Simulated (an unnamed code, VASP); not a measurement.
**BiTeBr: VASP beside the unnamed code**

Aim: how closely do two programs agree when they are given the same cell, functional and k mesh? The cell is taken from a series of VASP runs on this material, whose earlier steps may have relaxed, scaled or displaced it; both programs get it as it stands.

Calculated with the unnamed code; plane waves, with VASP 6.6.1 beside it; band structure at r2SCAN, band structure at LDA, spin-orbit coupling and band structure at r2SCAN, spin-orbit coupling.

## 1. The starting structure

The structure is trigonal, space group P3m1 (No. 156). The conventional cell has a = 4.310 Å, b = 4.310 Å, c = 6.808 Å, α = 90.00°, β = 90.00°, γ = 120.00°. Nearest to Bi lie 3 Te at 3.02 Å and 3 Br at 3.07 Å. Nearest to Te lie 3 Bi at 3.02 Å. Br has 3 Bi at 3.07 Å nearest. Farther neighbours and most contacts between anions are not listed.

Coordinates:

```cif
data_structure
_symmetry_space_group_name_H-M 'P 1'
_symmetry_Int_Tables_number 1
_cell_length_a 4.3096
_cell_length_b 4.3096
_cell_length_c 6.8078
_cell_angle_alpha 90.000
_cell_angle_beta 90.000
_cell_angle_gamma 120.000
_cell_volume 109.50
loop_
_atom_site_label
_atom_site_type_symbol
_atom_site_fract_x
_atom_site_fract_y
_atom_site_fract_z
_atom_site_occupancy
Bi1 Bi 0.00000 0.00000 0.00437 1
Te2 Te 0.33333 0.66667 0.25636 1
Br3 Br 0.66667 0.33333 0.73927 1
```

## 2. VASP: band structure, r2SCAN

The same path points are solved in both programs, so levels can be compared one by one.

Lines of VASP's logs that name or quote its potential files are left out.

Contents of INCAR:

```
SYSTEM = BiTeBr
PREC = Accurate
ENCUT = 350
EDIFF = 1E-06
NELM = 100
ISMEAR = 0
SIGMA = 0.03
LREAL = .FALSE.
ALGO = Normal
METAGGA = R2SCAN
LASPH = .TRUE.
NBANDS = 27
LORBIT = 11
LWAVE = .FALSE.
LCHARG = .FALSE.
KPAR = 4
```

Contents of POSCAR:

```
BiTeBr
1.0
    4.3096251506      0.0000000000      0.0000000000
   -2.1548125753      3.7322448612      0.0000000000
    0.0000000000      0.0000000000      6.8077732200
Bi Te Br
1 1 1
Direct
    0.0000000000      0.0000000000      0.0043667971
    0.3333333333      0.6666666667      0.2563603886
    0.6666666667      0.3333333333      0.7392728142
```

Contents of KPOINTS:

```
Automatic mesh
0
Gamma
6 6 4
0 0 0
```

Contents of KPOINTS_OPT:

```
Line mode
10
Line-mode
Reciprocal
  0.00000000   0.00000000   0.00000000 GAMMA
  0.50000000   0.00000000   0.00000000 M

  0.50000000   0.00000000   0.00000000 M
  0.33333333   0.33333333   0.00000000 K

  0.33333333   0.33333333   0.00000000 K
  0.00000000   0.00000000   0.00000000 GAMMA

  0.00000000   0.00000000   0.00000000 GAMMA
  0.00000000   0.00000000   0.50000000 A

  0.00000000   0.00000000   0.50000000 A
  0.50000000   0.00000000   0.50000000 L

  0.50000000   0.00000000   0.50000000 L
  0.33333333   0.33333333   0.50000000 H

  0.33333333   0.33333333   0.50000000 H
  0.00000000   0.00000000   0.50000000 A

  0.50000000   0.00000000   0.50000000 L
  0.50000000   0.00000000   0.00000000 M

  0.33333333   0.33333333   0.00000000 K
  0.33333333   0.33333333   0.50000000 H
```

PAW data sets: Bi_d, Te and Br (PBE family, release 64).

Launch:

```console
> mpirun -np 4 vasp_std
```

Numbers of over 12 decimals in the logs are rounded to 6 here.

What it wrote:

```text
[banner, memory and clock lines left out]
running    4 mpi-ranks, on    1 nodes
 distrk:  each k-point on    1 cores,    4 groups
 distr:  one band on    1 cores,    1 groups

 POSCAR found type information on POSCAR BiTeBr
 POSCAR found :  3 types and       3 ions
|                                                                             |
|               ----> ADVICE to this user running VASP <----                  |
|                                                                             |
|     You enforced a specific xc type in the INCAR file but a different       |
|     [... a line on the potential file left out ...]
|     I HOPE YOU KNOW WHAT YOU ARE DOING!                                     |
|                                                                             |

 LDA part: xc-table for (None), standard interpolation
 POSCAR, INCAR and KPOINTS ok, starting setup
 FFT: planning ... GRIDC
 FFT: planning ... GRID_SOFT
 FFT: planning ... GRID
 WAVECAR not read
 entering main loop
       N       E                     dE             d eps       ncg     rms          rms(c)
DAV:   1     0.110271218464E+03    0.11027E+03   -0.99490E+03  1312   0.729E+02
DAV:   2    -0.856699185683E+02   -0.19594E+03   -0.18598E+03  1452   0.228E+02
DAV:   3    -0.104471833799E+03   -0.18802E+02   -0.18647E+02  1583   0.816E+01
DAV:   4    -0.104970170885E+03   -0.49834E+00   -0.49797E+00  1538   0.156E+01
DAV:   5    -0.104991264981E+03   -0.21094E-01   -0.21092E-01  1916   0.287E+00    0.477E+00
DAV:   6    -0.988173590355E+02    0.61739E+01   -0.15595E+00  1570   0.125E+01    0.386E+00
DAV:   7    -0.988272777566E+02   -0.99187E-02   -0.38486E-01  1567   0.262E+00    0.159E+00
DAV:   8    -0.988380468987E+02   -0.10769E-01   -0.38494E-02  1524   0.117E+00    0.807E-01
DAV:   9    -0.988413890949E+02   -0.33422E-02   -0.73538E-03  1483   0.557E-01    0.136E-01
DAV:  10    -0.988416182063E+02   -0.22911E-03   -0.91557E-04  1625   0.152E-01    0.876E-02
DAV:  11    -0.988416721516E+02   -0.53945E-04   -0.21044E-04  1469   0.792E-02    0.314E-02
DAV:  12    -0.988416765157E+02   -0.43641E-05   -0.22072E-05  1969   0.260E-02    0.130E-02
DAV:  13    -0.988416788169E+02   -0.23012E-05   -0.26112E-06  1394   0.113E-02    0.539E-03
DAV:  14    -0.988416788103E+02    0.65511E-08   -0.14670E-06   875   0.102E-02
   1 F= -.98841679E+02 E0= -.98841679E+02  d E =-.238416E-15
 Start KPOINTS_OPT (optional k-point list driver)
k-point batch [1-24\90]
       N       E                     dE             ncg
DAV:   1    -0.856409905046E+03   -0.13477E+05     1312
DAV:   2    -0.551650437836E+04   -0.46601E+04     1500
DAV:   3    -0.598033552832E+04   -0.46383E+03     1574
DAV:   4    -0.599309795797E+04   -0.12762E+02     1586
DAV:   5    -0.599364728777E+04   -0.54933E+00     1950
DAV:   6    -0.599365887421E+04   -0.11586E-01     1641
DAV:   7    -0.599365905136E+04   -0.17714E-03     1971
DAV:   8    -0.599365905375E+04   -0.23993E-05     1273
DAV:   9    -0.599365905397E+04   -0.21802E-06     1136
[...]
k-point batch [73-90\90]
       N       E                     dE             ncg
DAV:   1     0.156548087372E+04   -0.13394E+05      980
DAV:   2    -0.193768489346E+04   -0.35032E+04     1139
DAV:   3    -0.227435572310E+04   -0.33667E+03     1208
DAV:   4    -0.228313378176E+04   -0.87781E+01     1181
DAV:   5    -0.228350852873E+04   -0.37475E+00     1479
DAV:   6    -0.228351435039E+04   -0.58217E-02     1242
DAV:   7    -0.228351444629E+04   -0.95905E-04     1511
DAV:   8    -0.228351444707E+04   -0.77790E-06      911
```

From OUTCAR (step 2):

```text
ion  position               nearest neighbor table
   1  0.000  0.000  0.004-   2 3.02   2 3.02   2 3.02   3 3.07   3 3.07   3 3.07
   2  0.333  0.667  0.256-   1 3.02   1 3.02   1 3.02
   3  0.667  0.333  0.739-   1 3.07   1 3.07   1 3.07

  LATTYP: Found a hexagonal cell.
 ALAT       =     4.3096251506
 C/A-ratio  =     1.5796671363

 Subroutine GETGRP returns: Found  6 space group operations
 (whereof  6 operations were pure point group operations)

The static configuration has the point symmetry C_3v.

 Found     24 irreducible k-points:

   k-points           NKPTS =     24   k-points in BZ     NKDIM =     24   number of bands    NBANDS=     27

   dimension x,y,z NGX =    28 NGY =   28 NGZ =   42
   dimension x,y,z NGXF=    56 NGYF=   56 NGZF=   84

   ENCUT  =  350.0 eV  25.72 Ry    5.07 a.u.   6.57  6.57 10.38*2*pi/ulx,y,z

   NELECT =      28.0000    total number of electrons

 k-points in reciprocal lattice and weights: Automatic mesh
   0.00000000  0.00000000  0.00000000       0.007
   0.16666667 -0.00000000  0.00000000       0.042
   0.33333333 -0.00000000  0.00000000       0.042
   0.50000000  0.00000000  0.00000000       0.021
   0.16666667  0.16666667  0.00000000       0.042
   0.33333333  0.16666667  0.00000000       0.083
   0.33333333  0.33333333  0.00000000       0.014
   0.00000000  0.00000000  0.25000000       0.014
   0.16666667 -0.00000000  0.25000000       0.042
[...]
0.33333333  0.16666667  0.50000000       0.083
   0.33333333  0.33333333  0.50000000       0.014

 average (electrostatic) potential at core
       1-114.4443       2 -95.4918       3 -66.7270

 E-fermi :   2.9415

 k-point     1 :       0.0000    0.0000    0.0000
  band No.  band energies     occupation
    ...
     10       0.8369      2.00000
     11       0.8768      2.00000
     12       2.1830      2.00000
     13       2.2148      2.00000
     14       2.2148      2.00000
     15       4.6653      0.00000
     16       5.4935      0.00000
     17       5.4935      0.00000
     18       9.7937      0.00000
     19      10.7581      0.00000
    ...

 k-point     2 :       0.1667   -0.0000    0.0000
  band No.  band energies     occupation
    ...
     10       0.5605      2.00000
     11       0.5620      2.00000
     12       1.8860      2.00000
     13       2.0953      2.00000
     14       2.5909      2.00000
     15       4.9781      0.00000
     16       5.8198      0.00000
     17       5.8382      0.00000
     18       9.4508      0.00000
     19      10.5057      0.00000
    ...

 k-point     3 :       0.3333   -0.0000    0.0000
  band No.  band energies     occupation
    ...
     10      -0.1669      2.00000
     11       0.1030      2.00000
     12       1.4087      2.00000
     13       1.8954      2.00000
     14       2.3266      2.00000
     15       5.1452      0.00000
     16       6.1938      0.00000
     17       6.8582      0.00000
     18       8.5471      0.00000
     19      10.8596      0.00000
    ...

  Total        0.3746319      0.3746319      0.5426074      0.0000000     -0.0000000      0.0000000
  in kB        5.4815148      5.4815148      7.9392890      0.0000000     -0.0000000      0.0000000
  external PRESSURE =       6.3007729 kB  Pullay stress =       0.0000000 kB

  energy-cutoff  :      350.00
  volume of cell :      109.50
      direct lattice vectors                 reciprocal lattice vectors
     4.309625151  0.000000000  0.000000000     0.232038742  0.133967630  0.000000000
    -2.154812575  3.732244861  0.000000000     0.000000000  0.267935261  0.000000000
     0.000000000  0.000000000  6.807773220     0.000000000  0.000000000  0.146890910

 POSITION                                       TOTAL-FORCE (eV/Angst)
 -----------------------------------------------------------------------------------
      0.00000      0.00000      0.02973        -0.000000     -0.000000      0.061164
     -0.00000      2.48816      1.74524        -0.000000      0.000000      0.151121
      2.15481      1.24408      5.03280         0.000000      0.000000     -0.212285
 -----------------------------------------------------------------------------------
    total drift:                               -0.000000      0.000000     -0.000903

  FREE ENERGIE OF THE ION-ELECTRON SYSTEM (eV)
  ---------------------------------------------------
  free  energy   TOTEN  =       -98.8416788103 eV

  energy  without entropy=      -98.8416788103  energy(sigma->0) =      -98.84167881

 total charge
# of ion       s       p       d       tot
------------------------------------------
    1        1.596   1.049   9.945  12.590
    2        1.398   1.979   0.022   3.399
    3        1.614   3.251   0.012   4.877
--------------------------------------------------
tot          4.608   6.278   9.979  20.866

[... 3 further parts left out ...]
```

The run ends at a pressure of 0.63 GPa, with forces up to 0.21 eV/Å.

## 3. The unnamed code: band structure, r2SCAN

The unnamed code runs on its default PAW (the set named soft_2) files.

The same cell, functional, mesh and smearing now go to the unnamed code, which takes its cutoff from its data sets.

Contents of input.yaml:

```yaml
crystal:
  lattice:
    - [4.3096251506, 0.0, 0.0]
    - [-2.1548125753, 3.7322448612, 0.0]
    - [0.0, 0.0, 6.80777322]
  atoms:
    - { symbol: Bi, position: [0.0, 0.0, 0.0043667971] }
    - { symbol: Te, position: [0.3333333333, 0.6666666667, 0.2563603886] }
    - { symbol: Br, position: [0.6666666667, 0.3333333333, 0.7392728142] }
hamiltonian:
  xc: r2scan
  pseudopotentials: { kind: paw }
kpoints:
  mp_grid: { grid: [6, 6, 4] }
  band_path:
    path:
      - [0.0, 0.0, 0.0]
      - [0.16667, 0.0, 0.0]
      - [0.33333, 0.0, 0.0]
      - [0.5, 0.0, 0.0]
      - [0.46296, 0.07407, 0.0]
      - [0.40741, 0.18519, 0.0]
      - [0.35185, 0.2963, 0.0]
      - [0.2963, 0.2963, 0.0]
      - [0.18519, 0.18519, 0.0]
      - [0.07407, 0.07407, 0.0]
      - [0.0, 0.0, 0.0]
      - [0.0, 0.0, 0.16667]
      - [0.0, 0.0, 0.33333]
      - [0.0, 0.0, 0.5]
      - [0.11111, 0.0, 0.5]
      - [0.33333, 0.0, 0.5]
      - [0.5, 0.0, 0.5]
      - [0.46296, 0.07407, 0.5]
      - [0.40741, 0.18519, 0.5]
      - [0.35185, 0.2963, 0.5]
      - [0.2963, 0.2963, 0.5]
      - [0.18519, 0.18519, 0.5]
      - [0.07407, 0.07407, 0.5]
      - [0.03704, 0.03704, 0.5]
      - [0.5, 0.0, 0.5]
      - [0.5, 0.0, 0.33333]
      - [0.5, 0.0, 0.16667]
      - [0.5, 0.0, 0.0]
      - [0.33333, 0.33333, 0.11111]
      - [0.33333, 0.33333, 0.27778]
      - [0.33333, 0.33333, 0.5]
    npoints: 1
scf:
  occupations: { method: gaussian, width: 0.03 }
  n_extra_bands: 7
output:
  forces: true
  stress: true
  eigenvalues: true
  write_density: true
  write_potential: true
  elf: true
  volumetric_format: npy
```

Launch:

```console
> dft run input.yaml --threads 2 --pin off --max-ram 4608MiB --backend cpu --events-out ev --progress --plain --runs-dir out
```

What it wrote:

```text
scf.n_extra_bands = 7 over 19 filled bands (N_el = 38.0): the run solves 26 bands
Engine: dft, aarch64-unknown-linux-gnu
Pseudopotentials: kind: paw
Pseudopotential: Bi, paw, valence charge 15, recommended cutoff 500 eV (meta_gga), Bi.paw
Pseudopotential: Te, paw, valence charge 16, recommended cutoff 500 eV (meta_gga), Te.paw
Pseudopotential: Br, paw, valence charge 7, recommended cutoff 500 eV (meta_gga), Br.paw
Functional definition: r2SCAN
  parameter k0 = 0.174
  parameter k1 = 0.065
  parameter a1 = 4.9479
  exchange = r2scan_x(k0 = k0, k1 = k1, a1 = a1)
  correlation = r2scan_c
Crystal: 3 atoms, lattice volume = 109.500 Å³
Basis set: ecut = 500 eV, 2791 PW (Γ), exchange–correlation on 128×128×200 points (64 copies of the dense FFT grid, shifted against one another)
Bands: 26, of which v1, the nominal top of the filled ones, is band 19 counted from 1 (18 counted from 0)
Symmetry: 6 space group operations
Space group: P3m1 (ITA 156), of the structure as read, at distance tolerance 4.8e-5 Å
k-points: 24 of 144 (time reversal used)
Non-local potential: Bi, projectors of the file, l = 0: 2, l = 1: 2, l = 2: 2, l = 3: 2
Non-local potential: Te, projectors of the file, l = 0: 2, l = 1: 2, l = 2: 2, l = 3: 2
Non-local potential: Br, projectors of the file, l = 0: 2, l = 1: 2, l = 2: 2
PAW form: soft (Blöchl's): semilocal exchange-correlation on the pseudo side does not see the compensation charge
PAW frozen core: Bi, regenerated for the run's functional (the file was generated under x = pbe(κ = 0.804, μ = 0.219515), c = pbe(β = 0.066725))
PAW frozen core: Te, regenerated for the run's functional (the file was generated under x = pbe(κ = 0.804, μ = 0.219515), c = pbe(β = 0.066725))
PAW frozen core: Br, regenerated for the run's functional (the file was generated under x = pbe(κ = 0.804, μ = 0.219515), c = pbe(β = 0.066725))
PAW one-centre angular grid: Bi, 590 points (default); XC on 160 Gauss nodes
PAW one-centre angular grid: Te, 590 points (default); XC on 160 Gauss nodes
PAW one-centre angular grid: Br, 302 points (default); XC on 160 Gauss nodes
Initial density: superposition of atomic densities (neutral atoms: chi_scale 0, normalization atom), corrected by the library's trained network
Initial wavefunctions: pseudopotential atomic-orbital guess
Functional: x = r2scan, c = r2scan; τ floored in thin density (d = 2e-4 eV/Å³)
SCF iter   1: F=—  HF=-22200.404702 eV  |F-HF|=—  |Δ(HF+E_count)|=         —  Δρ=3.68e-3  dr2=3.40e-2  dr2_τ=6.18e-3  ethr=1.77e-3  ⟨swp⟩=9.0  Hψ=3746  notcnv=0  defer=2
preconditioner: auto → Resta (q_TF=auto, 2.287 Å⁻¹)  ε∞=2.8  [insulator: Δε(μ)=1.605 eV  Ē_g=11.328 eV  σ=0.030 eV  W_gap=1.00  n_scr=22 (ndim 8)  ℏωp=15.1 eV  f_vac=0.083  D(μ)=0.00/eV (n_scr^D=0)  ε∞_Penn≈2.8]
SCF iter   2: F=—  HF=-22200.410067 eV  |F-HF|=—  |Δ(HF+E_count)|=   5.36e-3  Δρ=1.72e-3  dr2=3.95e-3  dr2_τ=1.99e-4  ethr=8.96e-5  ⟨swp⟩=2.8  Hψ=1065  notcnv=0  defer=65
SCF iter   3: F=—  HF=-22200.410614 eV  |F-HF|=—  |Δ(HF+E_count)|=   5.47e-4  Δρ=5.83e-4  dr2=2.93e-4  dr2_τ=1.26e-5  ethr=1.04e-5  ⟨swp⟩=2.9  Hψ=1097  notcnv=0  defer=65
SCF iter   4: F=—  HF=-22200.410750 eV  |F-HF|=—  |Δ(HF+E_count)|=   1.36e-4  Δρ=1.20e-4  dr2=2.46e-5  dr2_τ=4.36e-7  ethr=7.71e-7  ⟨swp⟩=2.0  Hψ=752  notcnv=0  defer=65
SCF iter   5: F=—  HF=-22200.410752 eV  |F-HF|=—  |Δ(HF+E_count)|=   2.45e-6  Δρ=4.68e-5  dr2=6.00e-6  dr2_τ=1.13e-7  ethr=6.47e-8  ⟨swp⟩=2.0  Hψ=1014  notcnv=0  defer=65
SCF iter   6: F=—  HF=-22200.410753 eV  |F-HF|=—  |Δ(HF+E_count)|=   4.96e-7  Δρ=1.51e-5  dr2=2.20e-7  dr2_τ=9.84e-9  ethr=1.58e-8  ⟨swp⟩=2.0  Hψ=733  notcnv=0  defer=65
SCF iter   7: F=-22200.410753 eV  HF=-22200.410753 eV  |F-HF|=7.06e-9  |Δ(HF+E_count)|=   2.73e-7  Δρ=2.94e-6  dr2=1.51e-8  dr2_τ=3.65e-10  ethr=2.63e-10  ⟨swp⟩=16.3  Hψ=5536  notcnv=0
SCF 1 converged in 7 iterations: F = -22200.410753 eV  dr2 = 1.51e-8
  greatest PAW one-centre occupation: 0.997 electrons in one spin orbital (limit 2), on the Te atom at site 1 (counted from 0), in its partial waves of l = 2
NSCF: frozen V_eff on 31 k-points
SCF converged after 7 iterations
Free energy (F): -22200.410753 eV
Harris-Foulkes:  -22200.410753 eV  (|F-HF|=7.06e-9)
Internal energy: -22200.410753 eV  (E = F + TS)
E sigma→0 (E₀):  -22200.410753 eV
Fermi energy:    6.134017 eV
--- Per-component energies (eV) ---
  E_band       = -491.074549
  E_kinetic    = 613.554396
  E_local      = -3836.512758  (includes V_loc(G=0)·N_el)
  E_nonlocal   = 322.680548
  E_hartree    = 1732.853275
  E_xc         = -506.899550
  E_vxc        = -382.600742  (∫ρ·V_xc dr)
  E_paw        = -17644.722902  (= ΣΔE_a)
  E_vpaw       = -697.275909  (= ΣTr[D̂ρ^β])
  E_aug_tail   = -0.000315  (compensation charges beyond the density's cutoff)
  E_vtau       = 23.372118  (kinetic-family band-sum trace: ∫τ·v_τ [+ j·A + Jᵃ·Aᵃ] dr)
  E_ewald      = -2882.365656
  E_core_change = 1.002209  (= ΣΔE_core)
  E_smearing   = -0.000000  (= −TS)
  E_closure    = 0.000000  (closes the sum)
  Σ components = -22200.410753   (vs F -22200.410753, Δ=0.00e0)
--- Forces (eV/Å), atoms counted from 1 ---
  atom   1  Bi     0.00000000    -0.00000000     0.08052776
  atom   2  Te     0.00000000    -0.00000000     0.13101890
  atom   3  Br     0.00000000     0.00000000    -0.21149479
  max |Σ_I F_I| component: 5.19e-5 eV/Å
--- Stress (GPa, compression-positive) ---
        0.710669       0.000000       0.000000
        0.000000       0.710669      -0.000000
        0.000000      -0.000000       0.941766
  P = ⅓ Tr σ = 0.7877 GPa (7.877 kbar)
--- Band table (eV; the first three rows and the last of 24) ---
  k-point 0: bands = [... 15 lower, 3.4305, 4.7249, 4.7683, 4.7683, 7.2298, 8.0448, 8.0448, 12.3440, ... 3 higher]
  k-point 1: bands = [... 15 lower, 3.3753, 4.8049, 4.8049, 5.0533, 7.0912, 7.9618, 7.9618, 12.4072, ... 3 higher]
  k-point 2: bands = [... 15 lower, 3.3674, 4.8423, 4.8423, 5.3364, 6.9316, 7.8798, 7.8798, 12.2684, ... 3 higher]
  k-point 23: bands = [... 15 lower, 1.8152, 4.0503, 4.5033, 4.9308, 8.1098, 9.0331, 9.3271, 12.9699, ... 3 higher]
```

Run time: 26 s. Hardware: 2 threads of Arm Neoverse N1, shared host; peak memory 0.56 GiB.

## 4. Side by side

Known differences besides the potentials themselves: VASP keeps PBE cores, the unnamed code makes them for the functional; the data sets hold 38 valence electrons in the unnamed code (default PAW (the set named soft_2) files) and 28 in VASP; the cutoff is 500 eV in the unnamed code and 350 eV in VASP. Total energies have different zeros and are not compared.

Compared:

```tsv
quantity	unnamed code	VASP	difference
pressure (GPa)	0.79	0.63	+0.16
gap over the path points (eV)	1.540	1.527	+0.014
```

Forces (eV/Å; atoms numbered as in POSCAR):

```tsv
atom	unnamed code x, y, z	VASP x, y, z
Bi1	0.000, 0.000, 0.081	0.000, 0.000, 0.061
Te2	0.000, 0.000, 0.131	0.000, 0.000, 0.151
Br3	0.000, 0.000, -0.211	0.000, 0.000, -0.212
```

Levels at points of the path, from each program's valence-band top (eV; 4 filled, then empty):

```tsv
k (reciprocal lattice)	unnamed code	VASP
0.000 0.000 0.000	-1.96 -0.67 -0.62 -0.62 1.84 2.65 2.65	-1.97 -0.66 -0.63 -0.63 1.82 2.65 2.65
0.167 0.000 0.000	-2.28 -0.96 -0.74 -0.26 2.14 2.98 3.01	-2.28 -0.96 -0.75 -0.25 2.13 2.98 2.99
0.333 0.000 0.000	-2.74 -1.44 -0.94 -0.52 2.31 3.35 4.02	-2.74 -1.44 -0.95 -0.52 2.30 3.35 4.01
0.500 0.000 0.000	-2.94 -1.91 -1.03 -0.66 2.37 3.43 4.44	-2.94 -1.91 -1.04 -0.66 2.35 3.43 4.44
0.463 0.074 0.000	-2.99 -1.89 -1.21 -0.65 2.61 3.44 4.45	-2.99 -1.89 -1.22 -0.65 2.60 3.44 4.44
0.407 0.185 0.000	-3.05 -1.91 -1.63 -0.76 3.52 3.54 4.45	-3.05 -1.91 -1.62 -0.76 3.52 3.54 4.44
0.352 0.296 0.000	-3.24 -2.08 -1.65 -0.95 3.67 4.27 4.46	-3.24 -2.08 -1.64 -0.96 3.66 4.26 4.45
0.296 0.296 0.000	-3.12 -2.09 -1.60 -0.91 3.63 4.22 4.36	-3.12 -2.09 -1.59 -0.92 3.63 4.22 4.35
0.185 0.185 0.000	-2.38 -1.69 -1.07 -0.44 3.11 3.17 3.76	-2.38 -1.70 -1.07 -0.44 3.11 3.16 3.75
0.074 0.074 0.000	-1.96 -0.86 -0.76 -0.32 2.35 2.48 2.94	-1.96 -0.86 -0.76 -0.31 2.34 2.48 2.94
```

The forces differ by 9.3 meV/Å r.m.s., which is 10.4 % of the r.m.s. force of 0.09 eV/Å (both taken over all components). Among the levels compared at these points, filled levels agree within 9 meV and empty ones within 18 meV.

## 5. Further runs

Further runs change the set-up of one program: the unnamed code's method, potentials or start, or VASP's data sets, cutoff or form of LDA. The table gives the unnamed code less VASP for each quantity, since a change that brings one quantity closer may part another.

```tsv
run	r.m.s. force difference (meV/Å)	pressure (GPa)	gap over the path points (eV)
as above	9.3	0.16	0.014
The unnamed code's all-electron LAPW method	9.3	0.16	0.016
```

The further unnamed-code run took 77 s on 2 threads of Arm Neoverse N1, shared host.

(Part 1 of 3 ends here.)

[Lines on the potential files, build, host, timing and source positions are cut from VASP's logs without a mark.]

[Logs are printed without paths, hosts, clocks, repeated set-up lines and the standing remarks that a program may print on its own settings, such as how far it seeks lower states.]

[Hosts, paths, dates, database ids (printed as entryN), source tags and the programs' standing remarks are cut or masked in the printed files.]
